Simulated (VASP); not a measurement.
A run of VASP 6.6.1 is set up as follows.

File INCAR:

```
SYSTEM = LiRh
PREC = Accurate
ENCUT = 600
EDIFF = 1E-7
ISMEAR = 1
SIGMA = 0.1
LREAL = .FALSE.
LASPH = .TRUE.
NELM = 60
ALGO = Normal
ISIF = 3
LWAVE = .FALSE.
LCHARG = .FALSE.
METAGGA = R2SCAN
LMIXTAU = .TRUE.
IBRION = 2
NSW = 60
EDIFFG = -0.01
```

Contents of KPOINTS:

```
regular mesh
0
G
  11 11 6
  0 0 0
```

POSCAR

```
LiRh
1.0
    2.6523004602      0.0000000000      0.0000000000
   -1.3261502301      2.2969595770      0.0000000000
    0.0000000000      0.0000000000      4.3266044100
Rh Li
1 1
Direct
    0.6666666667      0.3333333333      0.0000000000
    0.0000000000      0.0000000000      0.5000000000
```

Potentials or basis: VASP PAW PBE potentials, release 64 (Rh_pv, Li_sv).

The run is started by

```sh
$ cat potpaw_PBE.64/Rh_pv/POTCAR potpaw_PBE.64/Li_sv/POTCAR > POTCAR
$ mpirun -np 1 vasp_std > vasp.out
```

Task: Estimate the space group after relaxing (to 0.05 Å).

Result: P-6m2 (No. 187).

Task: Estimate the relaxed cell.

Result: a = 2.645 Å, b = 2.645 Å, c = 4.323 Å, α = 90.00°, β = 90.00°, γ = 120.00°.

Task: Predict the relaxed volume.

Result: 13.10 Å³/atom.

Final structure:
```xyz
2
Lattice="2.6455 0.0000 0.0000 -1.3227 2.2910 0.0000 0.0000 0.0000 4.3226" Properties=species:S:1:pos:R:3 pbc="T T T"
Rh    1.3227    0.7637    0.0000
Li    0.0000    0.0000    2.1613
```

Caveat: the cutoff is under 1.25 times the usual one of these potentials, so pressure, stress and relaxed cells hold a basis-set (Pulay) error; the PAW data sets were made with another functional, which shifts forces and pressure a little.

Run time: the r2SCAN cell relaxation behind this (2 atoms in its input) took 4.4 min of wall time on one MPI rank of Intel Xeon Platinum 8488C (Sapphire Rapids). The host was shared with other jobs.
